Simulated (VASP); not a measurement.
**Band-edge properties of CsH**

The runs below take CsH at its given cell and follow the band edges through several levels. The start is a computed cell from the Materials Project.

Calculated with VASP 6.6.1; LDA; plane waves and PAW (Cs_sv, H), in the first sound run; inputs show where later runs differ.

## 1. Starting point

It takes space group Pm-3m (No. 221, cubic). Conventional cell: a = 3.818 Å, b = 3.818 Å, c = 3.818 Å, α = 90.00°, β = 90.00°, γ = 90.00°. Nearest to Cs lie 8 H at 3.31 Å. Nearest to H lie 8 Cs at 3.31 Å. Farther neighbours are not listed.

Coordinates:

```
Cs H
1.0
     3.81841    0.00000    0.00000
     0.00000    3.81841    0.00000
     0.00000    0.00000    3.81841
Cs H
1 1
Direct
  0.00000 0.00000 0.00000
  0.50000 0.50000 0.50000
```

## 2. Relaxation of the atoms

The cell is kept as given; the atoms are relaxed first, so that no residual force shifts the band edges.

INCAR

```
SYSTEM = CsH
PREC = Accurate
ENCUT = 400
EDIFF = 1E-06
NELM = 100
ISMEAR = 0
SIGMA = 0.02
LREAL = .FALSE.
ALGO = Normal
GGA = CA
NBANDS = 11
LORBIT = 11
LWAVE = .FALSE.
LCHARG = .FALSE.
KPAR = 4
IBRION = 2
NSW = 40
ISIF = 2
EDIFFG = -0.005
```

POSCAR

```
CsH
1.0
    3.8184090000      0.0000000000      0.0000000000
    0.0000000000      3.8184090000      0.0000000000
    0.0000000000      0.0000000000      3.8184090000
Cs H
1 1
Direct
    0.0000000000      0.0000000000      0.0000000000
    0.5000000000      0.5000000000      0.5000000000
```

KPOINTS

```
Automatic mesh
0
Gamma
8 8 8
0 0 0
```

Potentials, in the order of the species: Cs_sv and H (LDA family, release 64).

On the command line:

```sh
$ mpirun -np 4 vasp_std
```

What it wrote:

```text
[banner, memory and clock lines left out]
running    4 mpi-ranks, on    1 nodes
 distrk:  each k-point on    1 cores,    4 groups
 distr:  one band on    1 cores,    1 groups

 POSCAR found type information on POSCAR CsH
 POSCAR found :  2 types and       2 ions
 LDA part: xc-table for (Slater(with rela. corr.)+CA(PZ))
 , standard interpolation
 POSCAR, INCAR and KPOINTS ok, starting setup
 FFT: planning ... GRIDC
 FFT: planning ... GRID_SOFT
 FFT: planning ... GRID
 WAVECAR not read
 entering main loop
       N       E                     dE             d eps       ncg     rms          rms(c)
DAV:   1     0.383713628421E+02    0.38371E+02   -0.37076E+03   770   0.631E+02
DAV:   2    -0.278639465760E+01   -0.41158E+02   -0.38531E+02   999   0.110E+02
DAV:   3    -0.557877682887E+01   -0.27924E+01   -0.27879E+01   934   0.309E+01
DAV:   4    -0.559732703785E+01   -0.18550E-01   -0.18549E-01   864   0.295E+00
DAV:   5    -0.559739447359E+01   -0.67436E-04   -0.67435E-04   927   0.189E-01    0.323E+00
DAV:   6    -0.502595381284E+01    0.57144E+00   -0.60310E-01   847   0.289E+00    0.130E+00
DAV:   7    -0.490090516148E+01    0.12505E+00   -0.49668E-01   866   0.251E+00    0.502E-01
DAV:   8    -0.490720649122E+01   -0.63013E-02   -0.45759E-02   818   0.880E-01    0.231E-01
DAV:   9    -0.490356861840E+01    0.36379E-02   -0.75007E-03   848   0.325E-01    0.349E-02
DAV:  10    -0.490361290078E+01   -0.44282E-04   -0.80705E-04   833   0.114E-01    0.185E-02
DAV:  11    -0.490361342973E+01   -0.52895E-06   -0.21552E-05   845   0.173E-02    0.672E-03
DAV:  12    -0.490361216736E+01    0.12624E-05   -0.48273E-06   881   0.856E-03    0.271E-03
DAV:  13    -0.490361219723E+01   -0.29872E-07   -0.31298E-07   437   0.262E-03
   1 F= -.49036122E+01 E0= -.49036122E+01  d E =-.490361E+01
 curvature:   0.00 expect dE= 0.000E+00 dE for cont linesearch  0.000E+00
 trial: gam= 0.00000 g(F)=  0.000E+00 g(S)=  0.000E+00 ort = 0.000E+00 (trialstep = 0.100E+01)
 search vector abs. value=  0.100E-09
 reached required accuracy - stopping structural energy minimisation
```

Elapsed: 4.2 s, on 4 MPI ranks of AMD EPYC 7R43, shared host; peak memory 0.42 GiB; 14 s of CPU time.

The logs omit lines about the potential files and the build; timing stands in the text.

OUTCAR, selected parts (step 2):

```text
ion  position               nearest neighbor table
   1  0.000  0.000  0.000-
   2  0.500  0.500  0.500-

  LATTYP: Found a simple cubic cell.
 ALAT       =     3.8184090000

 Subroutine GETGRP returns: Found 48 space group operations
 (whereof 48 operations were pure point group operations)

The static configuration has the point symmetry O_h .

 Found     35 irreducible k-points:

   k-points           NKPTS =     35   k-points in BZ     NKDIM =     35   number of bands    NBANDS=     11

   dimension x,y,z NGX =    28 NGY =   28 NGZ =   28
   dimension x,y,z NGXF=    56 NGYF=   56 NGZF=   56

   ENCUT  =  400.0 eV  29.40 Ry    5.42 a.u.   6.23  6.23  6.23*2*pi/ulx,y,z

   NELECT =      10.0000    total number of electrons

 k-points in reciprocal lattice and weights: Automatic mesh
   0.00000000  0.00000000  0.00000000       0.002
   0.12500000  0.00000000  0.00000000       0.012
   0.25000000  0.00000000  0.00000000       0.012
   0.37500000  0.00000000  0.00000000       0.012
   0.50000000  0.00000000  0.00000000       0.006
   0.12500000  0.12500000  0.00000000       0.023
   0.25000000  0.12500000  0.00000000       0.047
   0.37500000  0.12500000  0.00000000       0.047
   0.50000000  0.12500000  0.00000000       0.023
[...]
0.50000000  0.50000000  0.37500000       0.012
   0.50000000  0.50000000  0.50000000       0.002

 average (electrostatic) potential at core
       1 -49.4733       2 -32.3698

 E-fermi :   0.8282

 k-point     1 :       0.0000    0.0000    0.0000
  band No.  band energies     occupation
      1     -21.2044      2.00000
      2      -7.2640      2.00000
      3      -7.2640      2.00000
      4      -7.2640      2.00000
      5      -1.4668      2.00000
      6       3.7239      0.00000
      7       3.7239      0.00000
      8       7.6327      0.00000
      9       9.9469      0.00000
     10       9.9469      0.00000
    ...

 k-point     2 :       0.1250    0.0000    0.0000
  band No.  band energies     occupation
      1     -21.1817      2.00000
      2      -7.5441      2.00000
      3      -7.2412      2.00000
      4      -7.2412      2.00000
      5      -1.2157      2.00000
      6       3.8187      0.00000
      7       4.0382      0.00000
      8       7.2082      0.00000
      9       8.8238      0.00000
     10       8.8238      0.00000
    ...

 k-point     3 :       0.2500    0.0000    0.0000
  band No.  band energies     occupation
      1     -21.1259      2.00000
      2      -8.1329      2.00000
      3      -7.1850      2.00000
      4      -7.1850      2.00000
      5      -0.6330      2.00000
      6       4.0727      0.00000
      7       4.1635      0.00000
      8       7.3683      0.00000
      9       7.6125      0.00000
     10       7.6125      0.00000
    ...

  Total       -0.6880140     -0.6880140     -0.6880140      0.0000000     -0.0000000      0.0000000
  in kB      -19.7997870    -19.7997870    -19.7997870      0.0000000     -0.0000000      0.0000000
  external PRESSURE =     -19.7997870 kB  Pullay stress =       0.0000000 kB

  energy-cutoff  :      400.00
  volume of cell :       55.67
      direct lattice vectors                 reciprocal lattice vectors
     3.818409000  0.000000000  0.000000000     0.261889179  0.000000000  0.000000000
     0.000000000  3.818409000  0.000000000     0.000000000  0.261889179  0.000000000
     0.000000000  0.000000000  3.818409000     0.000000000  0.000000000  0.261889179

 POSITION                                       TOTAL-FORCE (eV/Angst)
 -----------------------------------------------------------------------------------
      0.00000      0.00000      0.00000         0.000000      0.000000      0.000000
      1.90920      1.90920      1.90920         0.000000      0.000000      0.000000
 -----------------------------------------------------------------------------------
    total drift:                                0.000000      0.000000     -0.000000

  FREE ENERGIE OF THE ION-ELECTRON SYSTEM (eV)
  ---------------------------------------------------
  free  energy   TOTEN  =        -4.9036121972 eV

  energy  without entropy=       -4.9036121972  energy(sigma->0) =       -4.90361220

 reached required accuracy - stopping structural energy minimisation

 total charge
# of ion       s       p       d       tot
------------------------------------------
    1        1.839   4.670   0.049   6.557
    2        0.456   0.000   0.000   0.456
--------------------------------------------------
tot          2.295   4.670   0.049   7.013

[... 3 further parts left out ...]
```

The gap is read on the k-mesh alone, so it is an upper bound where the band edges lie off the mesh. The run keeps the 48 symmetry operations of its start, so it cannot find a distortion of lower symmetry.

The forces vanish from the start, and no atom moves.

Numbers from this step:

```
SCF cycles                     : 13
electrons                      : 10
bands                          : 11
irreducible k-points           : 35
symmetry operations            : 48
free energy (TOTEN)            : -4.904 eV
Fermi energy                   : 0.8282 eV
pressure                       : -1.980 GPa
metallic                       : no
valence top at k               : 0.5, 0.5, 0.5
conduction bottom at k         : 0.5, 0, 0
least direct gap at k          : 0.5, 0.5, 0.5
gap on the k-mesh              : 2.268 eV
least direct gap on the k-mesh : 2.439 eV
```

## 3. Bands on a dense mesh

A dense even mesh and a path are solved together, since either alone can miss a band edge.

Edit INCAR of step 2 so:

```diff
@@ -10,3 +10,3 @@
 GGA = CA
-NBANDS = 11
+NBANDS = 17
 LORBIT = 11
@@ -15,5 +15,2 @@
 KPAR = 4
-IBRION = 2
-NSW = 40
 ISIF = 2
-EDIFFG = -0.005
```

POSCAR is that of step 2.

KPOINTS

```
Automatic mesh
0
Gamma
10 10 10
0 0 0
```

KPOINTS_OPT

```
Line mode
24
Line-mode
Reciprocal
  0.00000000   0.00000000   0.00000000 GAMMA
  0.00000000   0.50000000   0.00000000 X

  0.00000000   0.50000000   0.00000000 X
  0.50000000   0.50000000   0.00000000 M

  0.50000000   0.50000000   0.00000000 M
  0.00000000   0.00000000   0.00000000 GAMMA

  0.00000000   0.00000000   0.00000000 GAMMA
  0.50000000   0.50000000   0.50000000 R

  0.50000000   0.50000000   0.50000000 R
  0.00000000   0.50000000   0.00000000 X

  0.50000000   0.50000000   0.00000000 M
  0.50000000   0.50000000   0.50000000 R
```

On the command line:

```sh
$ mpirun -np 4 vasp_std
```

What it wrote:

```text
[... set-up lines as in an earlier step ...]
 entering main loop
       N       E                     dE             d eps       ncg     rms          rms(c)
DAV:   1     0.331370201023E+02    0.33137E+02   -0.35260E+03  1904   0.408E+02
DAV:   2    -0.350188403602E+01   -0.36639E+02   -0.34709E+02  2553   0.865E+01
DAV:   3    -0.558714709259E+01   -0.20853E+01   -0.20804E+01  2298   0.199E+01
DAV:   4    -0.559735594215E+01   -0.10209E-01   -0.10208E-01  2369   0.156E+00
DAV:   5    -0.559738625736E+01   -0.30315E-04   -0.30315E-04  2327   0.910E-02    0.323E+00
DAV:   6    -0.502740692000E+01    0.56998E+00   -0.45609E-01  2061   0.187E+00    0.129E+00
DAV:   7    -0.490089529340E+01    0.12651E+00   -0.34108E-01  2153   0.157E+00    0.478E-01
DAV:   8    -0.490578678451E+01   -0.48915E-02   -0.34374E-02  2013   0.550E-01    0.175E-01
DAV:   9    -0.490358746642E+01    0.21993E-02   -0.36819E-03  2071   0.175E-01    0.261E-02
DAV:  10    -0.490361498370E+01   -0.27517E-04   -0.38369E-04  2294   0.605E-02    0.209E-02
DAV:  11    -0.490361665095E+01   -0.16672E-05   -0.99146E-06  2166   0.780E-03    0.550E-03
DAV:  12    -0.490361521392E+01    0.14370E-05   -0.26614E-06  2081   0.435E-03    0.281E-03
DAV:  13    -0.490361526397E+01   -0.50056E-07   -0.22691E-07  1096   0.176E-03
   1 F= -.49036153E+01 E0= -.49036153E+01  d E =-.595832E-11
 Start KPOINTS_OPT (optional k-point list driver)
k-point batch [1-56\144]
       N       E                     dE             ncg
DAV:   1    -0.267490685249E+04   -0.14420E+05     1904
DAV:   2    -0.486612867343E+04   -0.21912E+04     2564
DAV:   3    -0.498695707934E+04   -0.12083E+03     2188
DAV:   4    -0.498754551896E+04   -0.58844E+00     2378
DAV:   5    -0.498754747361E+04   -0.19547E-02     2239
DAV:   6    -0.498754748489E+04   -0.11276E-04     2380
DAV:   7    -0.498754748498E+04   -0.94127E-07     1676
[...]
k-point batch [113-144\144]
       N       E                     dE             ncg
DAV:   1     0.631428488462E+04   -0.11255E+05     1088
DAV:   2     0.518952019352E+04   -0.11248E+04     1541
DAV:   3     0.513092146837E+04   -0.58599E+02     1225
DAV:   4     0.513066508288E+04   -0.25639E+00     1335
DAV:   5     0.513066423846E+04   -0.84442E-03     1261
DAV:   6     0.513066423386E+04   -0.46021E-05     1308
DAV:   7     0.513066423382E+04   -0.33473E-07      962
```

The job ended after 17 s (4 MPI ranks; peak memory 0.6 GiB; 66 s of CPU time).

From OUTCAR (step 3):

```text
The static configuration has the point symmetry O_h .

 Found     56 irreducible k-points:

   k-points           NKPTS =     56   k-points in BZ     NKDIM =     56   number of bands    NBANDS=     17

   NELECT =      10.0000    total number of electrons

 E-fermi :   0.7478

 k-point     1 :       0.0000    0.0000    0.0000
  band No.  band energies     occupation
      1     -21.2042      2.00000
      2      -7.2639      2.00000
      3      -7.2639      2.00000
      4      -7.2639      2.00000
      5      -1.4669      2.00000
      6       3.7239      0.00000
      7       3.7239      0.00000
      8       7.6326      0.00000
      9       9.9470      0.00000
     10       9.9470      0.00000
    ...

 k-point     2 :       0.1000    0.0000    0.0000
  band No.  band energies     occupation
      1     -21.1895      2.00000
      2      -7.4495      2.00000
      3      -7.2491      2.00000
      4      -7.2491      2.00000
      5      -1.3014      2.00000
      6       3.7851      0.00000
      7       3.9397      0.00000
      8       7.3241      0.00000
      9       9.0957      0.00000
     10       9.0957      0.00000
    ...

  Total       -0.6887709     -0.6887709     -0.6887709      0.0000000      0.0000000      0.0000000
  in kB      -19.8215681    -19.8215681    -19.8215681      0.0000000      0.0000000      0.0000000
  external PRESSURE =     -19.8215681 kB  Pullay stress =       0.0000000 kB

 POSITION                                       TOTAL-FORCE (eV/Angst)
 -----------------------------------------------------------------------------------
      0.00000      0.00000      0.00000         0.000000      0.000000      0.000000
      1.90920      1.90920      1.90920         0.000000      0.000000      0.000000
 -----------------------------------------------------------------------------------
    total drift:                                0.000000      0.000000      0.000000

  FREE ENERGIE OF THE ION-ELECTRON SYSTEM (eV)
  ---------------------------------------------------
  free  energy   TOTEN  =        -4.9036152640 eV

  energy  without entropy=       -4.9036152640  energy(sigma->0) =       -4.90361526

[... 7 parts as in an earlier step ...]

[... 6 further parts left out ...]
```

Numbers from this step:

- bands: 17
- irreducible k-points: 56
- Fermi energy: 0.7478 eV
- pressure: -1.982 GPa
- least gap on mesh and path: 2.268 eV
- least direct gap on mesh and path: 2.439 eV

The electronic bands at the labelled points (eV, zero at the valence-band top; v1 is the highest filled band, c1 the lowest empty one):

| point | v4 | v3 | v2 | v1 | c1 | c2 | c3 | c4 |
| --- | --- | --- | --- | --- | --- | --- | --- | --- |
| Γ | -7.94 | -7.94 | -7.94 | -2.14 | 3.05 | 3.05 | 6.96 | 9.28 |
| 0.48 of the way | -8.75 | -7.86 | -7.86 | -1.36 | 3.37 | 3.53 | 6.61 | 7.03 |
| X | -9.50 | -7.77 | -7.77 | -0.28 | 2.27 | 3.85 | 5.86 | 5.86 |
| 0.48 of the way | -9.36 | -8.49 | -7.71 | -0.76 | 3.21 | 5.17 | 5.35 | 6.23 |
| M | -9.18 | -9.18 | -7.63 | -1.35 | 4.09 | 6.19 | 6.52 | 6.52 |
| 0.48 of the way | -8.77 | -8.66 | -7.77 | -0.92 | 3.30 | 5.16 | 5.61 | 6.97 |
| Γ | -7.94 | -7.94 | -7.94 | -2.14 | 3.05 | 3.05 | 6.96 | 9.28 |
| 0.48 of the way | -8.62 | -8.48 | -8.48 | -0.81 | 4.54 | 4.54 | 5.63 | 6.13 |
| R | -8.94 | -8.94 | -8.94 | 0.00 | 2.44 | 2.44 | 2.44 | 11.25 |
| 0.48 of the way | -9.19 | -8.51 | -8.45 | -0.76 | 3.49 | 4.08 | 5.88 | 6.38 |
| X | -9.50 | -7.77 | -7.77 | -0.28 | 2.27 | 3.85 | 5.86 | 5.86 |
| jump to M | -9.18 | -9.18 | -7.63 | -1.35 | 4.09 | 6.19 | 6.52 | 6.52 |
| 0.48 of the way | -9.07 | -9.07 | -8.29 | -0.89 | 3.72 | 3.72 | 4.33 | 6.25 |
| R | -8.94 | -8.94 | -8.94 | 0.00 | 2.44 | 2.44 | 2.44 | 11.25 |

Of the projections kept (Cs, H), the largest for each band there; the rest of the weight can lie on other orbitals:

| point | v4 | v3 | v2 | v1 | c1 | c2 | c3 | c4 |
| --- | --- | --- | --- | --- | --- | --- | --- | --- |
| Γ | Cs 1.00 | Cs 1.00 | Cs 1.00 | H 0.75 | Cs 1.00 | Cs 1.00 | H 0.71 | Cs 1.00 |
| X | Cs 0.99 | Cs 1.00 | Cs 1.00 | H 0.73 | Cs 0.98 | Cs 1.00 | Cs 0.99 | Cs 0.99 |
| M | Cs 1.00 | Cs 1.00 | Cs 1.00 | H 0.79 | Cs 1.00 | Cs 0.53 | Cs 0.95 | Cs 0.95 |
| Γ | Cs 1.00 | Cs 1.00 | Cs 1.00 | H 0.75 | Cs 1.00 | Cs 1.00 | H 0.71 | Cs 1.00 |
| R | Cs 1.00 | Cs 1.00 | Cs 1.00 | H 1.00 | Cs 0.98 | Cs 0.98 | Cs 0.98 | Cs 1.00 |
| X | Cs 0.99 | Cs 1.00 | Cs 1.00 | H 0.73 | Cs 0.98 | Cs 1.00 | Cs 0.99 | Cs 0.99 |

The electronic bands as a text plot (rows in eV, shown from -8.0 to 6.8 only):

```
    6.5 | ++++      ++++++++    +  ++ ++ +         ++ ++     +
    5.9 |     +++++++ +++++++ ++     +  ++          +   +++ +
    5.3 |         ++++      ++        ++  +        + + +   +
    4.6 |          +         +         ++  +          +    ++
    4.0 |      ++++   ++++    +      ++  +  +     ++++ ++++ ++
    3.4 | +++++     ++    ++++++++ ++     +      ++++ +      ++
    2.8 |+    +   ++             ++        ++++++++    +      +++
    2.2 |      +++                            ++        ++      +
    1.6 |
    0.9 |
    0.3 |
   -0.3 |      ****                        ********   ****    ***
   -0.9 |    **    ***   *****        *****        ***     ***
   -1.5 |  **         ***     **    **                    *
   -2.1 |**                     ****
   -2.8 |
   -3.4 |
   -4.0 |
   -4.6 |
   -5.2 |
   -5.8 |
   -6.5 |
   -7.1 |
   -7.7 |***************************                   *****
         Γ      X      M          Γ            R        X|M     R
```

At this level the gap is 2.27 eV. At -2.0 GPa the cell is away from the equilibrium volume of this level: left free, it would shrink.

[end of part 1 of 6]

[Lines on the potential files, build, host, timing and source positions are cut from VASP's logs without a mark.]

[Logs are printed without paths, hosts, clocks, repeated set-up lines and the standing remarks that a program may print on its own settings, such as how far it seeks lower states.]

[Hosts, paths, dates, database ids (printed as entryN), source tags and the programs' standing remarks are cut or masked in the printed files.]

[In band tables of VASP the shares of atoms and orbitals are scaled to a sum of 1 inside the atoms' spheres.]
